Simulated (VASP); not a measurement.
# NaMoO2 (R-3m) in VASP: single point with PBEsol+U

Aim: the single point of NaMoO2 with PBEsol+U.

All numbers are computed with VASP 6.6.1; they aren't measurements. Logs are shortened: lines on timing, memory, paths and dates and some standing lists are left out, and cuts for length are marked.

**1. The cell of the first run**

The structure is trigonal, space group R-3m (No. 166). The conventional cell has a = 3.234 Å, b = 3.234 Å, c = 15.658 Å, α = 90.00°, β = 90.00°, γ = 120.00°. Na (site symmetry -3m) has 6 O at 2.42 Å and 6 Mo at 3.21 Å and 6 Na at 3.23 Å within 3.3 Å. Within 2.8 Å of Mo (site symmetry -3m) lie 6 O at 2.15 Å. Within 2.9 Å of O (site symmetry 3m) lie 3 Mo at 2.15 Å and 3 Na at 2.42 Å and 3 O at 2.84 Å.

**2. Single point, PBEsol+U, collinear spin**

File INCAR:

```
SYSTEM = NaMoO2
PREC = Accurate ; ENCUT = 520
EDIFF = 1E-6 ; ISMEAR = -1
SIGMA = 0.05 ; LREAL = .FALSE.
LASPH = .TRUE. ; NELM = 150
ALGO = Normal ; ISIF = 2
LWAVE = .FALSE. ; LCHARG = .FALSE.
ISPIN = 2 ; MAGMOM = 0 1.5 0 0
LORBIT = 11 ; LMAXMIX = 4
LDAU = .TRUE. ; LDAUTYPE = 2
LDAUL = -1 2 -1 ; LDAUU = 0 6 0
LDAUJ = 0 0 0 ; LDAUPRINT = 1
GGA = PS ; NBANDS = 28
```

File KPOINTS:

```
Automatic mesh
0
G
  9 9 9
  0 0 0
```

File POSCAR:

```
NaMoO2
1.0
    1.6167753980      0.9334457113      5.2193168099
   -1.6167753980      0.9334457113      5.2193168099
    0.0000000000     -1.8668914225      5.2193168099
Na Mo O
1 1 2
Direct
    0.5000000000      0.5000000000      0.5000000000
    0.0000000000      0.0000000000      0.0000000000
    0.2651039500      0.2651039500      0.2651039500
    0.7348960500      0.7348960500      0.7348960500
```

Potentials or basis: VASP PAW PBE potentials, release 64 (Na_pv, Mo_sv, O).

Run with:

```console
> cat potpaw_PBE.64/Na_pv/POTCAR potpaw_PBE.64/Mo_sv/POTCAR potpaw_PBE.64/O/POTCAR > POTCAR
> mpirun -np 1 vasp_std > vasp.out
```

OUTCAR:

```text
SYSTEM = NaMoO2
   PREC = Accurate
   ENCUT = 520
   EDIFF = 1E-6
   ISMEAR = -1
   LREAL = .FALSE.
   LASPH = .TRUE.
   NELM = 150
   ISIF = 2
   ISPIN = 2
   LORBIT = 11
   GGA = PS

 ion  position               nearest neighbor table
   1  0.500  0.500  0.500-
   2  0.000  0.000  0.000-   4 2.15   4 2.15   3 2.15   3 2.15   4 2.15   3 2.15
   3  0.265  0.265  0.265-   2 2.15   2 2.15   2 2.15
   4  0.735  0.735  0.735-   2 2.15   2 2.15   2 2.15

  LATTYP: Found a trigonal (rhomboedric) cell.
 ALAT       =     5.5431535741
 COS(alpha) =     0.8298564234

  Lattice vectors:

 A1 = (   1.6167753980,   0.9334457113,   5.2193168099)
 A2 = (  -1.6167753980,   0.9334457113,   5.2193168099)
 A3 = (   0.0000000000,  -1.8668914225,   5.2193168099)

Analysis of symmetry for initial positions (statically):
=====================================================================
 Subroutine PRICEL returns:
 Original cell was already a primitive cell.

 Routine SETGRP: Setting up the symmetry group for a
 trigonal (rhombohedral) supercell.

 Subroutine GETGRP returns: Found 12 space group operations
 (whereof 12 operations were pure point group operations)
 out of a pool of 12 trial point group operations.

The static configuration has the point symmetry D_3d.

Analysis of symmetry for dynamics (positions and initial velocities):
=====================================================================
 Subroutine PRICEL returns:
 Original cell was already a primitive cell.

 Routine SETGRP: Setting up the symmetry group for a
 trigonal (rhombohedral) supercell.

 Subroutine GETGRP returns: Found 12 space group operations
 (whereof 12 operations were pure point group operations)
 out of a pool of 12 trial point group operations.

The dynamic configuration has the point symmetry D_3d.

Analysis of structural, dynamic, and magnetic symmetry:
=====================================================================
 Subroutine PRICEL returns:
 Original cell was already a primitive cell.

 Routine SETGRP: Setting up the symmetry group for a
 trigonal (rhombohedral) supercell.

 Subroutine GETGRP returns: Found 12 space group operations
 (whereof 12 operations were pure point group operations)
 out of a pool of 12 trial point group operations.

The overall configuration has the point symmetry D_3d.

 Subroutine INISYM returns: Found 12 space group operations
 (whereof 12 operations are pure point group operations),
 and found     1 'primitive' translations

----------------------------------------------------------------------------------------

                                     Primitive cell

  volume of cell :      47.2611

  direct lattice vectors                    reciprocal lattice vectors
     1.616775398  0.933445711  5.219316810     0.309257551  0.178549930  0.063865319
    -1.616775398  0.933445711  5.219316810    -0.309257551  0.178549930  0.063865319
     0.000000000 -1.866891422  5.219316810     0.000000000 -0.357099861  0.063865319

  length of vectors
     5.543153574  5.543153574  5.543153574     0.362765888  0.362765888  0.362765888

  position of ions in fractional coordinates (direct lattice)
     0.500000000  0.500000000  0.500000000
     0.000000000  0.000000000  0.000000000
     0.265103950  0.265103950  0.265103950
     0.734896050  0.734896050  0.734896050

  ion indices of the primitive-cell ions
   primitive index   ion index
                 1           1
                 2           2
                 3           3
                 4           4

[... 79 lines left out ...]
   POTIM  = 0.5000    time-step for ionic-motion
   TEBEG  =    0.0;   TEEND  =   0.0 temperature during run
   PSTRESS=    0.0 pullay stress
   NELECT =      33.0000    total number of electrons
   NUPDOWN=      -1.0000    fix difference up-down
   EMIN   =  10.00;   EMAX   =-10.00  energy-range for DOS
   EFERMI =   0.00;   METHOD = LEGACY
   ISMEAR =    -1;   SIGMA  =   0.05  broadening in eV -4-tet -1-fermi 0-gaus
   EFERMI_NEDOS =   21; number of points for ismear=-14 and -15
   IALGO  =     38    algorithm
   IMIX   =      4    mixing-type and parameters
     AMIX     =   0.40;   BMIX     =  1.00
     AMIX_MAG =   1.60;   BMIX_MAG =  1.00
  volume/ion in A,a.u.               =      11.82        79.73
  Fermi-wavevector in a.u.,A,eV,Ry     =   1.452373  2.744588 28.699969  2.109388
  Thomas-Fermi vector in A             =   2.569763
   LORBIT       =     11    0 simple, 1 ext, 2 COOP (PROOUT), +10 PAW based schemes
 LDA+U is selected, type is set to LDAUTYPE =  2
   angular momentum for each species LDAUL =    -1    2   -1
   U (eV)           for each species LDAUU =   0.0  6.0  0.0
   J (eV)           for each species LDAUJ =   0.0  0.0  0.0
   GGA     = PS    functional components
   LHFCALC =     F    Hartree Fock is set to
   AEXX    =    0.0000 exact exchange contribution
   IVDW    =     0    specifies the selected vdW correction
   LEPSILON=     F    determine dielectric tensor
   LRPA    =     F    only Hartree local field effects (RPA)
 spin polarized calculation
  energy-cutoff  :      520.00
  volume of cell :       47.26
 maximum number of plane-waves:      1290
 NGX is ok and might be reduce to    42
   NGX = 21   NGY = 21   NGZ = 21

atom =   2  type =  2  l = 2

 onsite density matrix

spin component  1

  0.6390  0.0000  0.0000 -0.3254  0.0000
  0.0000  0.5290  0.0000 -0.0000 -0.3254
  0.0000  0.0000  0.9020 -0.0000  0.0000
 -0.3254 -0.0000 -0.0000  0.5290 -0.0000
  0.0000 -0.3254  0.0000 -0.0000  0.6390

spin component  2

  0.1186 -0.0000 -0.0000  0.0714  0.0000
 -0.0000  0.1307  0.0000 -0.0000  0.0714
 -0.0000  0.0000  0.0506 -0.0000  0.0000
  0.0714 -0.0000 -0.0000  0.1307  0.0000
  0.0000  0.0714  0.0000  0.0000  0.1186

 occupancies and eigenvectors

  o =  0.0506  v =  0.0000  0.0000  0.0000  0.0000  0.0000  0.0000 -0.0000 -1.0000 -0.0000  0.0000      0.0000  0.0000  0.0000  0.0000  0.0000  0.0000  0.0000  0.0000  0.0000  0.0000
  o =  0.0530  v =  0.0000  0.0000  0.0000  0.0000  0.0000 -0.7362  0.0000 -0.0000  0.6767  0.0000      0.0000  0.0000  0.0000  0.0000  0.0000  0.0000  0.0000  0.0000  0.0000  0.0000
  o =  0.0530  v =  0.0000  0.0000  0.0000  0.0000  0.0000  0.0000  0.6767 -0.0000 -0.0000 -0.7362      0.0000  0.0000  0.0000  0.0000  0.0000  0.0000  0.0000  0.0000  0.0000  0.0000
  o =  0.1963  v =  0.0000  0.0000  0.0000  0.0000  0.0000  0.6767  0.0000 -0.0000  0.7362  0.0000      0.0000  0.0000  0.0000  0.0000  0.0000  0.0000  0.0000  0.0000  0.0000  0.0000
  o =  0.1963  v =  0.0000  0.0000  0.0000  0.0000  0.0000  0.0000  0.7362  0.0000 -0.0000  0.6767      0.0000  0.0000  0.0000  0.0000  0.0000  0.0000  0.0000  0.0000  0.0000  0.0000
  o =  0.2540  v = -0.6455  0.0000  0.0000 -0.7637  0.0000  0.0000  0.0000  0.0000  0.0000  0.0000      0.0000  0.0000  0.0000  0.0000  0.0000  0.0000  0.0000  0.0000  0.0000  0.0000
  o =  0.2540  v =  0.0000  0.7637 -0.0000  0.0000  0.6455  0.0000  0.0000  0.0000  0.0000  0.0000      0.0000  0.0000  0.0000  0.0000  0.0000  0.0000  0.0000  0.0000  0.0000  0.0000
  o =  0.9020  v =  0.0000 -0.0000 -1.0000 -0.0000  0.0000  0.0000  0.0000  0.0000  0.0000  0.0000      0.0000  0.0000  0.0000  0.0000  0.0000  0.0000  0.0000  0.0000  0.0000  0.0000
  o =  0.9140  v = -0.7637  0.0000 -0.0000  0.6455 -0.0000  0.0000  0.0000  0.0000  0.0000  0.0000      0.0000  0.0000  0.0000  0.0000  0.0000  0.0000  0.0000  0.0000  0.0000  0.0000
  o =  0.9140  v =  0.0000 -0.6455  0.0000 -0.0000  0.7637  0.0000  0.0000  0.0000  0.0000  0.0000      0.0000  0.0000  0.0000  0.0000  0.0000  0.0000  0.0000  0.0000  0.0000  0.0000

 number of electron      32.9999998 magnetization       3.0000530

 Free energy of the ion-electron system (eV)
  ---------------------------------------------------
  ext. energy  EPLUGINS =         0.00000000
  ---------------------------------------------------
  free energy    TOTEN  =       -25.57601028 eV

  energy without entropy =      -25.57601028  energy(sigma->0) =      -25.57601028

 E-fermi :   6.8211     XC(G=0): -11.2372

 val. band max:        5.5356223672   @ k =   0.4444   0.2222   0.2222
 cond. band min:       8.2644081363   @ k =   0.0000   0.0000   0.0000
 fundamental gap:      2.7287857691
 Fermi energy:         6.8211333263

 spin component 1

 k-point     1 :       0.0000    0.0000    0.0000
  band No.  band energies     occupation
      1     -55.5699      1.00000
      2     -29.8132      1.00000
      3     -29.6300      1.00000
      4     -29.6300      1.00000
      5     -16.9678      1.00000
      6     -16.8488      1.00000
[... 1481 lines left out ...]
     27      22.1360      0.00000
     28      22.5870      0.00000

 [... further k-points ...]

------------------------ aborting loop because EDIFF is reached ----------------------------------------

  FORCE on cell =-STRESS in cart. coord.  units (eV):
  Direction    XX          YY          ZZ          XY          YZ          ZX
  --------------------------------------------------------------------------------------
  -------------------------------------------------------------------------------------
  Total        1.4793588      1.4793588      1.6547243      0.0000000      0.0000000      0.0000000
  in kB       50.1510966     50.1510966     56.0960853      0.0000000      0.0000000      0.0000000
  external PRESSURE =      52.1327595 kB  Pullay stress =       0.0000000 kB

 VOLUME and BASIS-vectors are now :
 -----------------------------------------------------------------------------
  energy-cutoff  :      520.00
  volume of cell :       47.26
      direct lattice vectors                 reciprocal lattice vectors
     1.616775398  0.933445711  5.219316810     0.309257551  0.178549930  0.063865319
    -1.616775398  0.933445711  5.219316810    -0.309257551  0.178549930  0.063865319
     0.000000000 -1.866891422  5.219316810     0.000000000 -0.357099861  0.063865319

 POSITION                                       TOTAL-FORCE (eV/Angst)
 -----------------------------------------------------------------------------------
      0.00000      0.00000      7.82898         0.000000     -0.000000      0.000000
      0.00000      0.00000      0.00000        -0.000000     -0.000000      0.000000
      0.00000      0.00000      4.15098        -0.000000     -0.000000     -0.449429
      0.00000      0.00000     11.50697        -0.000000      0.000000      0.449429
 -----------------------------------------------------------------------------------
    total drift:                               -0.000000     -0.000000     -0.000000

  FREE ENERGIE OF THE ION-ELECTRON SYSTEM (eV)
  ---------------------------------------------------
  free  energy   TOTEN  =       -25.5760102818 eV

  energy  without entropy=      -25.5760102818  energy(sigma->0) =      -25.57601028

 total charge

# of ion       s       p       d       tot
------------------------------------------
    1        0.059   6.001   0.000   6.060
    2        2.259   6.173   3.742  12.174
    3        1.543   3.486   0.000   5.029
    4        1.543   3.486   0.000   5.029
--------------------------------------------------
tot          5.404  19.147   3.742  28.293

 magnetization (x)

# of ion       s       p       d       tot
------------------------------------------
    1       -0.002  -0.002   0.000  -0.004
    2        0.039   0.022   2.670   2.731
    3       -0.001   0.046   0.000   0.045
    4       -0.001   0.046   0.000   0.045
--------------------------------------------------
tot          0.035   0.112   2.670   2.817
```

Run time: 12 min. Hardware: 1 thread of Intel Xeon Platinum 8375C at 2.90GHz (Ice Lake), shared host; peak memory 0.42 GiB.

What came out:

```yaml
Free_energy: -25.5760 eV
Pressure: 5.2 GPa
Largest_force: 0.449 eV/Å
Band_gap_on_the_k_mesh: 2.73 eV (least direct gap 2.81 eV)
Net_moment: 3.00 μB per cell
Site_moments: Na -0.00; Mo +2.73; O +0.04 μB
Valence_electrons_inside_the_program's_atomic_spheres: Na 6.06; Mo 12.17; O 5.03
```

Forces in eV/Å, atoms in the order of the input:
```
Na   0.000  0.000  0.000
Mo   0.000  0.000  0.000
O    0.000  0.000 -0.449
O    0.000  0.000  0.449
```

Stress tensor (GPa, compression positive):
```
5.02 0.00 0.00
0.00 5.02 0.00
0.00 0.00 5.61
```

Eigenvalues of the final occupation matrices:
```tsv
site	spin	trace	eigenvalues
site 2 d	1	3.24	0.25 0.25 0.90 0.91 0.91
site 2 d	2	0.55	0.05 0.05 0.05 0.20 0.20
```

Caveat: the cell stands under pressure; the PAW data sets were made with another functional, which shifts forces and pressure a little; an odd mesh through Γ misses points on the zone boundary, where band edges can lie.
